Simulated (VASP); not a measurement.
# CuAgO2 (C2/m) in VASP: further runs

The runs below take CuAgO2 through single point, with LDA.

Program: VASP 6.6.1. These are calculated values, not measurements. Logs are shortened: lines on timing, memory, paths and dates and some standing lists are left out, and cuts for length are marked.

### 1 Starting point

It takes space group C2/m (No. 12, monoclinic). The conventional cell has a = 6.076 Å, b = 2.809 Å, c = 5.873 Å, α = 90.00°, β = 107.99°, γ = 90.00°. Cu (site symmetry 2/m) is surrounded by 4 O at 1.87 Å. Around Ag (site symmetry 2/m) lie 2 O at 2.21 Å. O (site symmetry m) is surrounded by 2 Cu at 1.87 Å.

### 2 Single point, LDA, collinear spin, typed start

The input, INCAR:

```
  ALGO = Fast
  EDIFF = 1E-7
  ENCUT = 520
  GGA = CA
  ISIF = 2
  ISMEAR = 0
  ISPIN = 2
  LASPH = T
  LCHARG = T
  LELF = T
  LMAXMIX = 4
  LORBIT = 11
  LREAL = F
  LVHAR = T
  LWAVE = F
  MAGMOM = 2 0 0 0
  NBANDS = 29
  NELM = 150
  PREC = Accurate
  SIGMA = 0.05
```

The input, KPOINTS:

```
k-points
0
Gamma
  7 7 4
```

The input, POSCAR:

```
CuAgO2
1.0
    3.0378005600     -1.4044002600      0.0000000000
    3.0378005600      1.4044002600      0.0000000000
   -1.8135303300      0.0000000000      5.5857810300
Cu Ag O
1 1 2
Direct
    0.5000000000      0.5000000000      0.5000000000
    0.0000000000      0.0000000000      0.0000000000
    0.1457000000      0.1457000000      0.6990000000
    0.8543000000      0.8543000000      0.3010000000
```

Potentials or basis: VASP PAW LDA potentials, release 64 (Cu, Ag, O).

On the command line:

```console
$ cat potpaw_LDA.64/Cu/POTCAR potpaw_LDA.64/Ag/POTCAR potpaw_LDA.64/O/POTCAR > POTCAR
$ mpirun -np 1 vasp_std > vasp.out
```

OUTCAR:

```text
EDIFF = 1E-7
   ENCUT = 520
   GGA = CA
   ISIF = 2
   ISMEAR = 0
   ISPIN = 2
   LASPH = T
   LORBIT = 11
   LREAL = F
   NELM = 150
   PREC = Accurate

 ion  position               nearest neighbor table
   1  0.500  0.500  0.500-   3 1.87   3 1.87   4 1.87   4 1.87
   2  0.000  0.000  0.000-   3 2.21   4 2.21   4 2.72   4 2.72   3 2.72   3 2.72
   3  0.146  0.146  0.699-   1 1.87   1 1.87   2 2.21   2 2.72   2 2.72
   4  0.854  0.854  0.301-   1 1.87   1 1.87   2 2.21   2 2.72   2 2.72

  LATTYP: Found a base centered monoclinic cell.
 ALAT       =     6.0756011200
 B/A-ratio  =     0.4623082498
 C/A-ratio  =     0.9666212732
 COS(beta)  =    -0.3088013718

  Lattice vectors:

 A1 = (   3.0378005600,  -1.4044002600,   0.0000000000)
 A2 = (   3.0378005600,   1.4044002600,   0.0000000000)
 A3 = (  -1.8135303300,   0.0000000000,   5.5857810300)

Analysis of symmetry for initial positions (statically):
=====================================================================
 Subroutine PRICEL returns:
 Original cell was already a primitive cell.

 Routine SETGRP: Setting up the symmetry group for a
 base centered monoclinic supercell.

 Subroutine GETGRP returns: Found  4 space group operations
 (whereof  4 operations were pure point group operations)
 out of a pool of  4 trial point group operations.

The static configuration has the point symmetry C_2h.

Analysis of symmetry for dynamics (positions and initial velocities):
=====================================================================
 Subroutine PRICEL returns:
 Original cell was already a primitive cell.

 Routine SETGRP: Setting up the symmetry group for a
 base centered monoclinic supercell.

 Subroutine GETGRP returns: Found  4 space group operations
 (whereof  4 operations were pure point group operations)
 out of a pool of  4 trial point group operations.

The dynamic configuration has the point symmetry C_2h.

Analysis of structural, dynamic, and magnetic symmetry:
=====================================================================
 Subroutine PRICEL returns:
 Original cell was already a primitive cell.

 Routine SETGRP: Setting up the symmetry group for a
 base centered monoclinic supercell.

 Subroutine GETGRP returns: Found  4 space group operations
 (whereof  4 operations were pure point group operations)
 out of a pool of  4 trial point group operations.

The overall configuration has the point symmetry C_2h.

 Subroutine INISYM returns: Found  4 space group operations
 (whereof  4 operations are pure point group operations),
 and found     1 'primitive' translations

----------------------------------------------------------------------------------------

                                     Primitive cell

  volume of cell :      47.6611

  direct lattice vectors                    reciprocal lattice vectors
     3.037800560 -1.404400260  0.000000000     0.164592767 -0.356023859  0.053438181
     3.037800560  1.404400260  0.000000000     0.164592767  0.356023859  0.053438181
    -1.813530330  0.000000000  5.585781030     0.000000000  0.000000000  0.179025994

  length of vectors
     3.346725614  3.346725614  5.872805290     0.395852758  0.395852758  0.179025994

  position of ions in fractional coordinates (direct lattice)
     0.500000000  0.500000000  0.500000000
     0.000000000  0.000000000  0.000000000
     0.145700000  0.145700000  0.699000000
     0.854300000  0.854300000  0.301000000

  ion indices of the primitive-cell ions
   primitive index   ion index
                 1           1
                 2           2
                 3           3
                 4           4

----------------------------------------------------------------------------------------

 KPOINTS: k-points

Automatic generation of k-mesh.
 Grid dimensions read from file:
 generate k-points for:    7    7    4

 Generating k-lattice:

  Cartesian coordinates                     Fractional coordinates (reciprocal lattice)
     0.023513252 -0.050860551  0.007634026     0.142857143  0.000000000 -0.000000000
     0.023513252  0.050860551  0.007634026     0.000000000  0.142857143 -0.000000000
     0.000000000  0.000000000  0.044756498     0.000000000  0.000000000  0.250000000

  Length of vectors
     0.056550394  0.056550394  0.044756498

  Shift w.r.t. Gamma in fractional coordinates (k-lattice)
     0.000000000  0.000000000  0.000000000

 Subroutine IBZKPT returns following result:
 ===========================================

 Found     60 irreducible k-points:

 Following reciprocal coordinates:
            Coordinates               Weight
  0.000000  0.000000  0.000000      1.000000
  0.142857  0.000000  0.000000      4.000000
  0.285714  0.000000 -0.000000      4.000000
  0.428571  0.000000  0.000000      4.000000
  0.142857  0.142857  0.000000      2.000000
  0.285714  0.142857  0.000000      4.000000
[... 16 lines left out ...]
 -0.142857 -0.000000  0.250000      4.000000
  0.142857  0.142857  0.250000      2.000000
 [... further k-points ...]
   k-points           NKPTS =     60   k-points in BZ     NKDIM =     60   number of bands    NBANDS=     29
   number of dos      NEDOS =    301   number of ions     NIONS =      4
   total plane-waves  NPLWV =  37632
   dimension x,y,z NGX =    28 NGY =   28 NGZ =   48
   dimension x,y,z NGXF=    56 NGYF=   56 NGZF=   96
   ions per type =               1   1   2
   NGX,Y,Z   is equivalent  to a cutoff of  13.91, 13.91, 13.59 a.u.
   NGXF,Y,Z  is equivalent  to a cutoff of  27.82, 27.82, 27.18 a.u.
 SYSTEM =  unknown system
   PREC   = accura    normal or accurate (medium, high low for compatibility)
   ISTART =      0    job   : 0-new  1-cont  2-samecut
   ICHARG =      2    charge: 1-file 2-atom 10-const
   ISPIN  =      2    spin polarized calculation?
   LNONCOLLINEAR =      F non collinear calculations
   LSORBIT =      F    spin-orbit coupling
   LASPH  =      T    aspherical Exc in radial PAW
   ENCUT  =  520.0 eV  38.22 Ry    6.18 a.u.   6.22  6.22 10.92*2*pi/ulx,y,z
   NELM   =    150;   NELMIN=  2; NELMDL= -5     # of ELM steps
   EDIFF  = 0.1E-06   stopping-criterion for ELM
   LREAL  =      F    real-space projection
   EDIFFG = 0.1E-05   stopping-criterion for IOM
   NSW    =      0    number of steps for IOM
   IBRION =     -1    ionic relax: 0-MD 1-quasi-New 2-CG
   NFREE  =      0    steps in history (QN), initial steepest desc. (CG)
   ISIF   =      2    stress and relaxation
   ISYM   =      2    0-nonsym 1-usesym 2-fastsym
   POTIM  = 0.5000    time-step for ionic-motion
   TEBEG  =    0.0;   TEEND  =   0.0 temperature during run
   PSTRESS=    0.0 pullay stress
   NELECT =      34.0000    total number of electrons
   NUPDOWN=      -1.0000    fix difference up-down
   EMIN   =  10.00;   EMAX   =-10.00  energy-range for DOS
   EFERMI =   0.00;   METHOD = LEGACY
   ISMEAR =     0;   SIGMA  =   0.05  broadening in eV -4-tet -1-fermi 0-gaus
   EFERMI_NEDOS =   21; number of points for ismear=-14 and -15
   IALGO  =     68    algorithm
   IMIX   =      4    mixing-type and parameters
     AMIX     =   0.40;   BMIX     =  1.00
     AMIX_MAG =   1.60;   BMIX_MAG =  1.00
  volume/ion in A,a.u.               =      11.92        80.41
  Fermi-wavevector in a.u.,A,eV,Ry     =   1.462783  2.764258 29.112834  2.139733
  Thomas-Fermi vector in A             =   2.578955
   LORBIT       =     11    0 simple, 1 ext, 2 COOP (PROOUT), +10 PAW based schemes
   GGA     = CA    functional components
   LHFCALC =     F    Hartree Fock is set to
   AEXX    =    0.0000 exact exchange contribution
   IVDW    =     0    specifies the selected vdW correction
   LEPSILON=     F    determine dielectric tensor
   LRPA    =     F    only Hartree local field effects (RPA)
 spin polarized calculation
 RMM-DIIS sequential band-by-band and
 Gauss-broadening in eV      SIGMA  =   0.05
  energy-cutoff  :      520.00
  volume of cell :       47.66
 maximum number of plane-waves:      1316
 NGX is ok and might be reduce to    28
   NGX = 13   NGY = 13   NGZ = 21

 number of electron      34.0000010 magnetization      -0.0000606

 number of electron      34.0000010 magnetization       0.0000207

 Free energy of the ion-electron system (eV)
  ---------------------------------------------------
  ext. energy  EPLUGINS =         0.00000000
  ---------------------------------------------------
  free energy    TOTEN  =       -21.22228663 eV

  energy without entropy =      -21.22130877  energy(sigma->0) =      -21.22179770

 E-fermi :   4.8374     XC(G=0): -12.0777

 val. band max:        4.8093577614   @ k =  -0.2857   0.1429   0.5000
 cond. band min:       4.8739298929   @ k =   0.4286   0.0000   0.5000
 fundamental gap:      0.0645721315
 Fermi energy:         4.8373961462

 spin component 1

 k-point     1 :       0.0000    0.0000    0.0000
  band No.  band energies     occupation
      1     -14.0461      1.00000
      2     -12.6982      1.00000
      3      -2.3796      1.00000
      4      -1.0091      1.00000
      5      -0.2322      1.00000
      6       0.5505      1.00000
[... 757 lines left out ...]
     28      24.4097      0.00000
     29      25.6726      0.00000

 [... further k-points ...]

 spin component 2

 k-point     1 :       0.0000    0.0000    0.0000
  band No.  band energies     occupation
      1     -14.0461      1.00000
      2     -12.6982      1.00000
      3      -2.3796      1.00000
      4      -1.0091      1.00000
      5      -0.2322      1.00000
      6       0.5504      1.00000
[... 757 lines left out ...]
     28      24.4098      0.00000
     29      25.6708      0.00000

 [... further k-points ...]

------------------------ aborting loop because EDIFF is reached ----------------------------------------

  FORCE on cell =-STRESS in cart. coord.  units (eV):
  Direction    XX          YY          ZZ          XY          YZ          ZX
  --------------------------------------------------------------------------------------
  -------------------------------------------------------------------------------------
  Total       -2.4584901     -2.4816443     -3.4194018      0.0000000      0.0000000      0.6230196
  in kB      -82.6446971    -83.4230498   -114.9467385      0.0000000      0.0000000     20.9434511
  external PRESSURE =     -93.6714951 kB  Pullay stress =       0.0000000 kB

 VOLUME and BASIS-vectors are now :
 -----------------------------------------------------------------------------
  energy-cutoff  :      520.00
  volume of cell :       47.66
      direct lattice vectors                 reciprocal lattice vectors
     3.037800560 -1.404400260  0.000000000     0.164592767 -0.356023859  0.053438181
     3.037800560  1.404400260  0.000000000     0.164592767  0.356023859  0.053438181
    -1.813530330  0.000000000  5.585781030     0.000000000  0.000000000  0.179025994

 POSITION                                       TOTAL-FORCE (eV/Angst)
 -----------------------------------------------------------------------------------
      2.13104      0.00000      2.79289         0.000000      0.000000      0.000000
      0.00000      0.00000      0.00000         0.000000      0.000000      0.000000
     -0.38244      0.00000      3.90446        -0.426320      0.000000      0.284453
      4.64451      0.00000      1.68132         0.426320      0.000000     -0.284453
 -----------------------------------------------------------------------------------
    total drift:                                0.000000      0.000000      0.000000

  FREE ENERGIE OF THE ION-ELECTRON SYSTEM (eV)
  ---------------------------------------------------
  free  energy   TOTEN  =       -21.2222866292 eV

  energy  without entropy=      -21.2213087744  energy(sigma->0) =      -21.22179770

 total charge

# of ion       s       p       d       tot
------------------------------------------
    1        0.448   0.519   9.062  10.029
    2        0.314   0.217   9.195   9.726
    3        1.569   3.315   0.000   4.883
    4        1.569   3.315   0.000   4.883
--------------------------------------------------
tot          3.899   7.366  18.257  29.521

 magnetization (x)

# of ion       s       p       d       tot
------------------------------------------
    1       -0.000  -0.000   0.000   0.000
    2       -0.000  -0.000  -0.000  -0.000
    3       -0.000  -0.000   0.000  -0.000
    4       -0.000  -0.000   0.000  -0.000
--------------------------------------------------
tot         -0.000  -0.000   0.000  -0.000
```

Run time: 2 min. Hardware: 1 thread of Intel Xeon 6975P-C (Granite Rapids), shared host; peak memory 0.27 GiB.

What came out:

```yaml
Free_energy: -21.2223 eV
Pressure: -9.4 GPa
Largest_force: 0.513 eV/Å
Band_gap_on_the_k_mesh: none (metal or under the smearing width)
Net_moment: 0.00 μB per cell
Valence_electrons_inside_the_program's_atomic_spheres: Cu 10.03; Ag 9.73; O 4.88
```

Forces in eV/Å, atoms in the order of the input:
```
Cu   0.000  0.000  0.000
Ag   0.000  0.000  0.000
O   -0.426  0.000  0.284
O    0.426  0.000 -0.284
```

Levels at points of the mesh, in eV from the Fermi level:
Spin up:
```csv
k point,band 14,band 15,band 16,band 17,band 18,band 19,band 20,band 21
"(0.00, 0.00, 0.00)",-2.37,-2.16,-1.86,-0.36,1.13,1.29,5.64,7.71
"(0.00, 0.00, 0.50)",-2.08,-1.74,-0.85,-0.82,1.00,2.79,4.21,9.27
```
Spin down:
```
           k point  band 13  band 14  band 15  band 16  band 17  band 18  band 19  band 20  band 21  band 22
(0.00, 0.00, 0.00)    -2.38    -2.37    -2.16    -1.86    -0.36     1.13     1.29     5.64     7.71    12.62
(0.00, 0.00, 0.50)    -2.44    -2.08    -1.74    -0.85    -0.82     1.00     2.79     4.21     9.27    11.68
```

Caveat: semilocal functionals often make such compounds metallic where correlation or magnetic order opens a gap, which also shifts bond lengths. With open d or f shells a metallic result of LDA can be an artefact of self-interaction; +U or a hybrid may open a gap.

### 3 Single point, LDA, collinear spin, typed start

The input, INCAR:

```
  ALGO = Normal
  EDIFF = 1E-7
  ENCUT = 520
  GGA = CA
  ISIF = 2
  ISMEAR = 0
  ISPIN = 2
  LASPH = True
  LCHARG = False
  LMAXMIX = 4
  LORBIT = 11
  LREAL = False
  LWAVE = False
  MAGMOM = 1.8 0 0 0
  NBANDS = 29
  NELM = 150
  NUPDOWN = 1.8
  PREC = Accurate
  SIGMA = 0.05
```

KPOINTS is that of step 2.

POSCAR is that of step 2.

Potentials or basis: VASP PAW LDA potentials, release 64 (Cu, Ag, O).

On the command line:

```console
$ cat potpaw_LDA.64/Cu/POTCAR potpaw_LDA.64/Ag/POTCAR potpaw_LDA.64/O/POTCAR > POTCAR
$ mpirun -np 1 vasp_std > vasp.out
```

Run time: 95 s. Hardware: 1 thread of Intel Xeon 6975P-C (Granite Rapids), shared host; peak memory 0.26 GiB.

The run converged. Its results:

```yaml
Free_energy: -20.4925 eV
Pressure: -5.1 GPa
Largest_force: 1.205 eV/Å
Net_moment: 1.80 μB per cell
Site_moments: Cu +0.63; Ag +0.26; O +0.39 μB
Valence_electrons_inside_the_program's_atomic_spheres: Cu 10.03; Ag 9.69; O 4.89
```

Forces in eV/Å, atoms in the order of the input:
```
Cu   0.000  0.000  0.000
Ag   0.000  0.000  0.000
O    0.025  0.000  1.205
O   -0.025  0.000 -1.205
```

Stress tensor (GPa, compression positive):
```
-8.95  0.00  4.79
 0.00  1.28  0.00
 4.79  0.00 -7.76
```

Caveat: the total moment is fixed, so each spin has its own Fermi level; a cell with one magnetic atom can't hold antiferromagnetic order, which such compounds often take; forces of over 1 eV/Å show positions far from the minimum, so gaps and moduli don't describe the material at rest.
